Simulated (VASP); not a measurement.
# CuPd (R-3m) in VASP: notebook

Runs on CuPd. Level: PBEsol. Tasks: single point.

Program: VASP 6.6.1. These are calculated values, not measurements. Logs are shortened: lines on timing, memory, paths and dates and some standing lists are left out, and cuts for length are marked.

### Step 1. The cell of the first run

The structure is trigonal, space group R-3m (No. 166). Conventional cell: a = 2.709 Å, b = 2.709 Å, c = 12.657 Å, α = 90.00°, β = 90.00°, γ = 120.00°. Cu (site symmetry -3m) has 6 Pd at 2.63 Å and 6 Cu at 2.71 Å within 3.5 Å. Within 3.5 Å of Pd (site symmetry -3m) lie 6 Cu at 2.63 Å and 6 Pd at 2.71 Å.

### Step 2. Single point, PBEsol

Contents of INCAR:

```
SYSTEM = CuPd
PREC = Accurate ; ENCUT = 600
EDIFF = 1E-6 ; ISMEAR = 1
SIGMA = 0.1 ; LREAL = .FALSE.
LASPH = .TRUE. ; NELM = 120
ALGO = Normal ; ISIF = 2
LWAVE = .FALSE. ; LCHARG = .FALSE.
GGA = PS ; NBANDS = 18
GGA_COMPAT = .FALSE.
```

Contents of KPOINTS:

```
Automatic mesh
0
G
  8 8 8
  0 0 0
```

Contents of POSCAR:

```
CuPd
1.0
    1.3545770000      0.7820650000      4.2189550000
   -1.3545770000      0.7820650000      4.2189550000
    0.0000000000     -1.5641300000      4.2189550000
Cu Pd
1 1
Direct
    0.0000000000      0.0000000000      0.0000000000
    0.5000000000      0.5000000000      0.5000000000
```

Potentials or basis: VASP PAW PBE potentials, release 64 (Cu, Pd).

Launch:

```bash
$ cat potpaw_PBE.64/Cu/POTCAR potpaw_PBE.64/Pd/POTCAR > POTCAR
$ mpirun -np 1 vasp_std > vasp.out
```

OUTCAR:

```text
SYSTEM = CuPd
   PREC = Accurate
   ENCUT = 600
   EDIFF = 1E-6
   ISMEAR = 1
   LREAL = .FALSE.
   LASPH = .TRUE.
   NELM = 120
   ISIF = 2
   GGA = PS

 ion  position               nearest neighbor table
   1  0.000  0.000  0.000-   2 2.63   2 2.63   2 2.63   2 2.63   2 2.63   2 2.63
   2  0.500  0.500  0.500-   1 2.63   1 2.63   1 2.63   1 2.63   1 2.63   1 2.63

  LATTYP: Found a trigonal (rhomboedric) cell.
 ALAT       =     4.4995650684
 COS(alpha) =     0.8187423617

  Lattice vectors:

 A1 = (   1.3545770000,   0.7820650000,   4.2189550000)
 A2 = (  -1.3545770000,   0.7820650000,   4.2189550000)
 A3 = (   0.0000000000,  -1.5641300000,   4.2189550000)

Analysis of symmetry for initial positions (statically):
=====================================================================
 Subroutine PRICEL returns:
 Original cell was already a primitive cell.

 Routine SETGRP: Setting up the symmetry group for a
 trigonal (rhombohedral) supercell.

 Subroutine GETGRP returns: Found 12 space group operations
 (whereof 12 operations were pure point group operations)
 out of a pool of 12 trial point group operations.

The static configuration has the point symmetry D_3d.

Analysis of symmetry for dynamics (positions and initial velocities):
=====================================================================
 Subroutine PRICEL returns:
 Original cell was already a primitive cell.

 Routine SETGRP: Setting up the symmetry group for a
 trigonal (rhombohedral) supercell.

 Subroutine GETGRP returns: Found 12 space group operations
 (whereof 12 operations were pure point group operations)
 out of a pool of 12 trial point group operations.

The dynamic configuration has the point symmetry D_3d.

 Subroutine INISYM returns: Found 12 space group operations
 (whereof 12 operations are pure point group operations),
 and found     1 'primitive' translations

----------------------------------------------------------------------------------------

                                     Primitive cell

  volume of cell :      26.8165

  direct lattice vectors                    reciprocal lattice vectors
     1.354577000  0.782065000  4.218955000     0.369118921  0.213111016  0.079008506
    -1.354577000  0.782065000  4.218955000    -0.369118921  0.213111016  0.079008506
     0.000000000 -1.564130000  4.218955000     0.000000000 -0.426222032  0.079008506

  length of vectors
[... 81 lines left out ...]
   NELM   =    120;   NELMIN=  2; NELMDL= -5     # of ELM steps
   EDIFF  = 0.1E-05   stopping-criterion for ELM
   LREAL  =      F    real-space projection
   EDIFFG = 0.1E-04   stopping-criterion for IOM
   NSW    =      0    number of steps for IOM
   IBRION =     -1    ionic relax: 0-MD 1-quasi-New 2-CG
   NFREE  =      0    steps in history (QN), initial steepest desc. (CG)
   ISIF   =      2    stress and relaxation
   ISYM   =      2    0-nonsym 1-usesym 2-fastsym
   POTIM  = 0.5000    time-step for ionic-motion
   TEBEG  =    0.0;   TEEND  =   0.0 temperature during run
   PSTRESS=    0.0 pullay stress
   NELECT =      21.0000    total number of electrons
   NUPDOWN=      -1.0000    fix difference up-down
   EMIN   =  10.00;   EMAX   =-10.00  energy-range for DOS
   EFERMI =   0.00;   METHOD = LEGACY
   ISMEAR =     1;   SIGMA  =   0.10  broadening in eV -4-tet -1-fermi 0-gaus
   EFERMI_NEDOS =   21; number of points for ismear=-14 and -15
   IALGO  =     38    algorithm
   IMIX   =      4    mixing-type and parameters
     AMIX     =   0.40;   BMIX     =  1.00
     AMIX_MAG =   1.60;   BMIX_MAG =  1.00
  volume/ion in A,a.u.               =      13.41        90.48
  Fermi-wavevector in a.u.,A,eV,Ry     =   1.508969  2.851538 30.980302  2.276988
  Thomas-Fermi vector in A             =   2.619353
   LORBIT       =      0    0 simple, 1 ext, 2 COOP (PROOUT), +10 PAW based schemes
   GGA     = PS    functional components
   LHFCALC =     F    Hartree Fock is set to
   AEXX    =    0.0000 exact exchange contribution
   IVDW    =     0    specifies the selected vdW correction
   LEPSILON=     F    determine dielectric tensor
   LRPA    =     F    only Hartree local field effects (RPA)
 non-spin polarized calculation
 Methfessel and Paxton  Order N= 1 SIGMA  =   0.10
  energy-cutoff  :      600.00
  volume of cell :       26.82
 maximum number of plane-waves:       926
   NGX = 17   NGY = 17   NGZ = 17

 number of electron      21.0000004 magnetization

 Free energy of the ion-electron system (eV)
  ---------------------------------------------------
  ext. energy  EPLUGINS =         0.00000000
  ---------------------------------------------------
  free energy    TOTEN  =       -10.41739004 eV

  energy without entropy =      -10.41632608  energy(sigma->0) =      -10.41703539

 E-fermi :   8.2627     XC(G=0): -13.0893

 val. band max:        8.2495927536   @ k =   0.5000   0.5000   0.2500
 cond. band min:       8.2828008456   @ k =  -0.1250   0.2500   0.1250
 fundamental gap:      0.0332080920
 Fermi energy:         8.2627157375

 k-point     1 :       0.0000    0.0000    0.0000
  band No.  band energies     occupation
      1       0.3439      2.00000
      2       3.2937      2.00000
      3       5.3763      2.00000
      4       5.3763      2.00000
      5       5.8727      2.00000
      6       5.8727      2.00000
[... 481 lines left out ...]
      5       5.6694      2.00000
      6       6.2369      2.00000
[... 10 lines left out ...]
     17      26.7056      0.00000
     18      28.1215      0.00000

 [... further k-points ...]

------------------------ aborting loop because EDIFF is reached ----------------------------------------

  FORCE on cell =-STRESS in cart. coord.  units (eV):
  Direction    XX          YY          ZZ          XY          YZ          ZX
  --------------------------------------------------------------------------------------
  -------------------------------------------------------------------------------------
  Total       -0.6427049     -0.6427042     -0.5000962      0.0000000      0.0000000      0.0000000
  in kB      -38.3989631    -38.3989243    -29.8786804      0.0000000      0.0000000      0.0000000
  external PRESSURE =     -35.5588559 kB  Pullay stress =       0.0000000 kB

 VOLUME and BASIS-vectors are now :
 -----------------------------------------------------------------------------
  energy-cutoff  :      600.00
  volume of cell :       26.82
      direct lattice vectors                 reciprocal lattice vectors
     1.354577000  0.782065000  4.218955000     0.369118921  0.213111016  0.079008506
    -1.354577000  0.782065000  4.218955000    -0.369118921  0.213111016  0.079008506
     0.000000000 -1.564130000  4.218955000     0.000000000 -0.426222032  0.079008506

 POSITION                                       TOTAL-FORCE (eV/Angst)
 -----------------------------------------------------------------------------------
      0.00000      0.00000      0.00000        -0.000000      0.000000      0.000000
      0.00000      0.00000      6.32843         0.000000      0.000000     -0.000000
 -----------------------------------------------------------------------------------
    total drift:                                0.000000     -0.000000      0.000000

  FREE ENERGIE OF THE ION-ELECTRON SYSTEM (eV)
  ---------------------------------------------------
  free  energy   TOTEN  =       -10.4173900403 eV

  energy  without entropy=      -10.4163260819  energy(sigma->0) =      -10.41703539
```

It used 78 s of CPU time on 1 thread of Intel Xeon 8481C, on a shared host.

What came out:

| Property | Result |
| --- | --- |
| Free energy | -10.4174 eV |
| Pressure | -3.6 GPa |
| Band gap on the k mesh | zero (an odd number of electrons rules out a gap without spin polarisation) |

Caveat: the cell stands under tension; the PAW data sets were made with another functional, which shifts forces and pressure a little.

### Step 3. Single point, PBEsol

Contents of INCAR:

```
SYSTEM = CuPd
  ALGO = Normal
  EDIFF = 1E-6
  ENCUT = 600
  GGA = PS
  GGA_COMPAT = .FALSE.
  ISIF = 2
  ISMEAR = 1
  LASPH = .TRUE.
  LCHARG = .FALSE.
  LREAL = .FALSE.
  LWAVE = .FALSE.
  NBANDS = 18
  NELM = 120
  PREC = Accurate
  SIGMA = 0.1
```

Contents of KPOINTS:

```
k-points
0
G
  12 12 12
  0 0 0
```

POSCAR is that of step 2.

Potentials or basis: VASP PAW PBE potentials, release 64 (Cu, Pd).

Launch:

```bash
$ cat potpaw_PBE.64/Cu/POTCAR potpaw_PBE.64/Pd/POTCAR > POTCAR
$ mpirun -np 1 vasp_std > vasp.out
```

OUTCAR:

```text
SYSTEM = CuPd
   EDIFF = 1E-6
   ENCUT = 600
   GGA = PS
   ISIF = 2
   ISMEAR = 1
   LASPH = .TRUE.
   LREAL = .FALSE.
   NELM = 120
   PREC = Accurate

 ion  position               nearest neighbor table
   1  0.000  0.000  0.000-   2 2.63   2 2.63   2 2.63   2 2.63   2 2.63   2 2.63
   2  0.500  0.500  0.500-   1 2.63   1 2.63   1 2.63   1 2.63   1 2.63   1 2.63

  LATTYP: Found a trigonal (rhomboedric) cell.
 ALAT       =     4.4995650684
 COS(alpha) =     0.8187423617

  Lattice vectors:
[... 691 lines left out ...]

------------------------ aborting loop because EDIFF is reached ----------------------------------------

  FORCE on cell =-STRESS in cart. coord.  units (eV):
  Direction    XX          YY          ZZ          XY          YZ          ZX
  --------------------------------------------------------------------------------------
  -------------------------------------------------------------------------------------
  Total       -0.7477641     -0.7477634     -0.4399357      0.0000000      0.0000000      0.0000000
  in kB      -44.6758182    -44.6757730    -26.2843392      0.0000000      0.0000000      0.0000000
  external PRESSURE =     -38.5453101 kB  Pullay stress =       0.0000000 kB

 VOLUME and BASIS-vectors are now :
 -----------------------------------------------------------------------------
  energy-cutoff  :      600.00
  volume of cell :       26.82
      direct lattice vectors                 reciprocal lattice vectors
     1.354577000  0.782065000  4.218955000     0.369118921  0.213111016  0.079008506
    -1.354577000  0.782065000  4.218955000    -0.369118921  0.213111016  0.079008506
     0.000000000 -1.564130000  4.218955000     0.000000000 -0.426222032  0.079008506

 POSITION                                       TOTAL-FORCE (eV/Angst)
 -----------------------------------------------------------------------------------
      0.00000      0.00000      0.00000         0.000000     -0.000000      0.000000
      0.00000      0.00000      6.32843        -0.000000      0.000000     -0.000000
 -----------------------------------------------------------------------------------
    total drift:                                0.000000     -0.000000      0.000000

  FREE ENERGIE OF THE ION-ELECTRON SYSTEM (eV)
  ---------------------------------------------------
  free  energy   TOTEN  =       -10.4431407396 eV

  energy  without entropy=      -10.4427295683  energy(sigma->0) =      -10.44300368
```

It took 1.9 min on 1 thread of Intel Xeon 8481C, shared host; peak memory 0.3 GiB.

Results:

```
Free energy            : -10.4431 eV
Pressure               : -3.9 GPa
Band gap on the k mesh : zero (an odd number of electrons rules out a gap without spin polarisation)
```

Stress tensor (GPa, compression positive):
```
-4.47  0.00  0.00
 0.00 -4.47  0.00
 0.00  0.00 -2.63
```

Caveat: the cell stands under tension; the PAW data sets were made with another functional, which shifts forces and pressure a little.

### Step 4. Single point, PBEsol

Contents of INCAR:

```
SYSTEM = CuPd
ALGO = Normal ; EDIFF = 1E-6
ENCUT = 600 ; GGA = PS
GGA_COMPAT = .False. ; ISIF = 2
ISMEAR = 1 ; LASPH = .True.
LCHARG = .False. ; LREAL = .False.
LWAVE = .False. ; NBANDS = 18
NELM = 120 ; PREC = Accurate
SIGMA = 0.1
```

Contents of KPOINTS:

```
k-points
0
Gamma
  4 4 4
  0 0 0
```

POSCAR is that of step 3.

Launch:

```bash
$ cat potpaw_PBE.64/Cu/POTCAR potpaw_PBE.64/Pd/POTCAR > POTCAR
$ mpirun -np 1 vasp_std > vasp.out
```

Wall time 17 s (1 thread of Intel Xeon 8481C, shared host); peak memory 0.21 GiB.

Results (log left out):

```yaml
Free_energy: -10.4933 eV
Pressure: -4.4 GPa
Band_gap_on_the_k_mesh: zero (an odd number of electrons rules out a gap without spin polarisation)
```

Stress tensor (GPa, compression positive):
```
-7.68  0.00  0.00
 0.00 -7.68  0.00
 0.00  0.00  2.23
```

Levels at points of the mesh, in eV from the Fermi level:
| k point | band 9 | band 10 | band 11 | band 12 | band 13 | band 14 |
| --- | --- | --- | --- | --- | --- | --- |
| (0.00, 0.00, 0.00) | -1.42 | -0.37 | -0.37 | 0.68 | 6.54 | 17.19 |
| (0.50, 0.00, 0.00) | -1.06 | -0.01 | 1.60 | 3.21 | 7.33 | 9.52 |
| (0.50, 0.50, 0.00) | -0.15 | 0.00 | 0.03 | 2.66 | 5.47 | 9.40 |
| (0.50, 0.50, 0.50) | -1.51 | -1.51 | -1.05 | -1.05 | 13.53 | 16.02 |

Caveat: the k points lie up to 0.68 Å⁻¹ apart, too coarse for converged energies and pressures of a metal; the PAW data sets were made with another functional, which shifts forces and pressure a little.

### Step 5. Single point, PBEsol

Contents of INCAR:

```
SYSTEM = CuPd
  ALGO = Normal
  EDIFF = 1E-6
  ENCUT = 600
  GGA = PS
  GGA_COMPAT = .FALSE.
  ISIF = 2
  ISMEAR = 1
  LASPH = .TRUE.
  LCHARG = .FALSE.
  LREAL = .FALSE.
  LWAVE = .FALSE.
  NBANDS = 18
  NELM = 120
  PREC = Accurate
  SIGMA = 0.1
```

Contents of KPOINTS:

```
k-points
0
G
  6 6 6
  0 0 0
```

POSCAR is that of step 4.

Potentials or basis: VASP PAW PBE potentials, release 64 (Cu, Pd).

Launch:

```bash
$ cat potpaw_PBE.64/Cu/POTCAR potpaw_PBE.64/Pd/POTCAR > POTCAR
$ mpirun -np 1 vasp_std > vasp.out
```

OUTCAR:

```text
SYSTEM = CuPd
   EDIFF = 1E-6
   ENCUT = 600
   GGA = PS
   ISIF = 2
   ISMEAR = 1
   LASPH = .TRUE.
   LREAL = .FALSE.
   NELM = 120
   PREC = Accurate

 ion  position               nearest neighbor table
   1  0.000  0.000  0.000-   2 2.63   2 2.63   2 2.63   2 2.63   2 2.63   2 2.63
   2  0.500  0.500  0.500-   1 2.63   1 2.63   1 2.63   1 2.63   1 2.63   1 2.63

  LATTYP: Found a trigonal (rhomboedric) cell.
 ALAT       =     4.4995650684
 COS(alpha) =     0.8187423617

  Lattice vectors:

 A1 = (   1.3545770000,   0.7820650000,   4.2189550000)
 A2 = (  -1.3545770000,   0.7820650000,   4.2189550000)
 A3 = (   0.0000000000,  -1.5641300000,   4.2189550000)

Analysis of symmetry for initial positions (statically):
=====================================================================
 Subroutine PRICEL returns:
 Original cell was already a primitive cell.

 Routine SETGRP: Setting up the symmetry group for a
 trigonal (rhombohedral) supercell.

 Subroutine GETGRP returns: Found 12 space group operations
 (whereof 12 operations were pure point group operations)
 out of a pool of 12 trial point group operations.
[... 159 lines left out ...]
  free energy    TOTEN  =       -10.48529053 eV

  energy without entropy =      -10.48455916  energy(sigma->0) =      -10.48504674

 E-fermi :   8.4282     XC(G=0): -13.0929

 val. band max:        8.3464655556   @ k =   0.5000   0.5000  -0.0000
 cond. band min:       8.4354835077   @ k =  -0.3333   0.5000   0.3333
 fundamental gap:      0.0890179522
 Fermi energy:         8.4281556661

 k-point     1 :       0.0000    0.0000    0.0000
  band No.  band energies     occupation
      1       0.3428      2.00000
      2       3.2788      2.00000
      3       5.3550      2.00000
      4       5.3550      2.00000
      5       5.8516      2.00000
      6       5.8516      2.00000
[... 481 lines left out ...]
      5       6.0304      2.00000
      6       6.3047      2.00000
[... 10 lines left out ...]
     17      24.9290      0.00000
     18      27.7646      0.00000

 [... further k-points ...]

------------------------ aborting loop because EDIFF is reached ----------------------------------------

  FORCE on cell =-STRESS in cart. coord.  units (eV):
  Direction    XX          YY          ZZ          XY          YZ          ZX
  --------------------------------------------------------------------------------------
  -------------------------------------------------------------------------------------
  Total       -0.8929776     -0.8929767     -0.5117536      0.0000000      0.0000000      0.0000000
  in kB      -53.3517246    -53.3516706    -30.5751668      0.0000000      0.0000000      0.0000000
  external PRESSURE =     -45.7595207 kB  Pullay stress =       0.0000000 kB

 VOLUME and BASIS-vectors are now :
 -----------------------------------------------------------------------------
  energy-cutoff  :      600.00
  volume of cell :       26.82
      direct lattice vectors                 reciprocal lattice vectors
     1.354577000  0.782065000  4.218955000     0.369118921  0.213111016  0.079008506
    -1.354577000  0.782065000  4.218955000    -0.369118921  0.213111016  0.079008506
     0.000000000 -1.564130000  4.218955000     0.000000000 -0.426222032  0.079008506

 POSITION                                       TOTAL-FORCE (eV/Angst)
 -----------------------------------------------------------------------------------
      0.00000      0.00000      0.00000         0.000000      0.000000      0.000000
      0.00000      0.00000      6.32843        -0.000000     -0.000000     -0.000000
 -----------------------------------------------------------------------------------
    total drift:                                0.000000     -0.000000      0.000000

  FREE ENERGIE OF THE ION-ELECTRON SYSTEM (eV)
  ---------------------------------------------------
  free  energy   TOTEN  =       -10.4852905285 eV

  energy  without entropy=      -10.4845591576  energy(sigma->0) =      -10.48504674
```

stdout:

```text
POSCAR found type information on POSCAR CuPd
 POSCAR found :  2 types and       2 ions
 scaLAPACK will be used
 -----------------------------------------------------------------------------
|                                                                             |
|                                                                             |
|     You enforced a specific xc type in the INCAR file but a different       |
|     I HOPE YOU KNOW WHAT YOU ARE DOING!                                     |
|                                                                             |
 -----------------------------------------------------------------------------

 LDA part: xc-table for (Slater+PW92), standard interpolation
 POSCAR, INCAR and KPOINTS ok, starting setup
 FFT: planning ... GRIDC
 FFT: planning ... GRID_SOFT
 FFT: planning ... GRID
 WAVECAR not read
 entering main loop
```

It took 30 s on 1 thread of Intel Xeon (Emerald Rapids), shared host; peak memory 0.22 GiB.

Results:

```
Free energy            : -10.4853 eV
Pressure               : -4.6 GPa
Band gap on the k mesh : zero (an odd number of electrons rules out a gap without spin polarisation)
```

Levels at points of the mesh, in eV from the Fermi level:
```tsv
k point	band 9	band 10	band 11	band 12	band 13	band 14
(0.00, 0.00, 0.00)	-1.56	-0.47	-0.47	0.58	6.45	17.21
(0.50, 0.00, 0.00)	-1.23	0.05	1.50	3.15	7.26	9.46
(0.50, 0.50, 0.00)	-0.27	-0.08	0.08	2.61	5.38	9.34
(0.50, 0.50, 0.50)	-1.71	-1.71	-1.11	-1.11	13.46	15.96
```

Caveat: the k points lie up to 0.45 Å⁻¹ apart, too coarse for converged energies and pressures of a metal; the PAW data sets were made with another functional, which shifts forces and pressure a little.

### Step 6. The runs side by side

```tsv
k mesh	gap on the mesh (eV)	pressure (GPa)
8 × 8 × 8	none	-3.6
12 × 12 × 12	none	-3.9
4 × 4 × 4	none	-4.4
6 × 6 × 6	none	-4.6
```

Alike in all rows: task single point; level PBEsol; potentials or basis VASP PAW PBE potentials, release 64 (Cu, Pd); no spin polarisation; cell as given; cutoff (eV) 600; smearing methfessel-paxton 0.1 eV.

Caveats: some runs use coarse meshes; the PAW data sets were made with another functional, which shifts forces and pressure a little; the cell stands under tension (at least some runs).

Total energies depend on the potentials used, so only differences within one code and one set of settings carry meaning.

The gap in the log of VASP goes by the Fermi energy; the results here count the filled bands.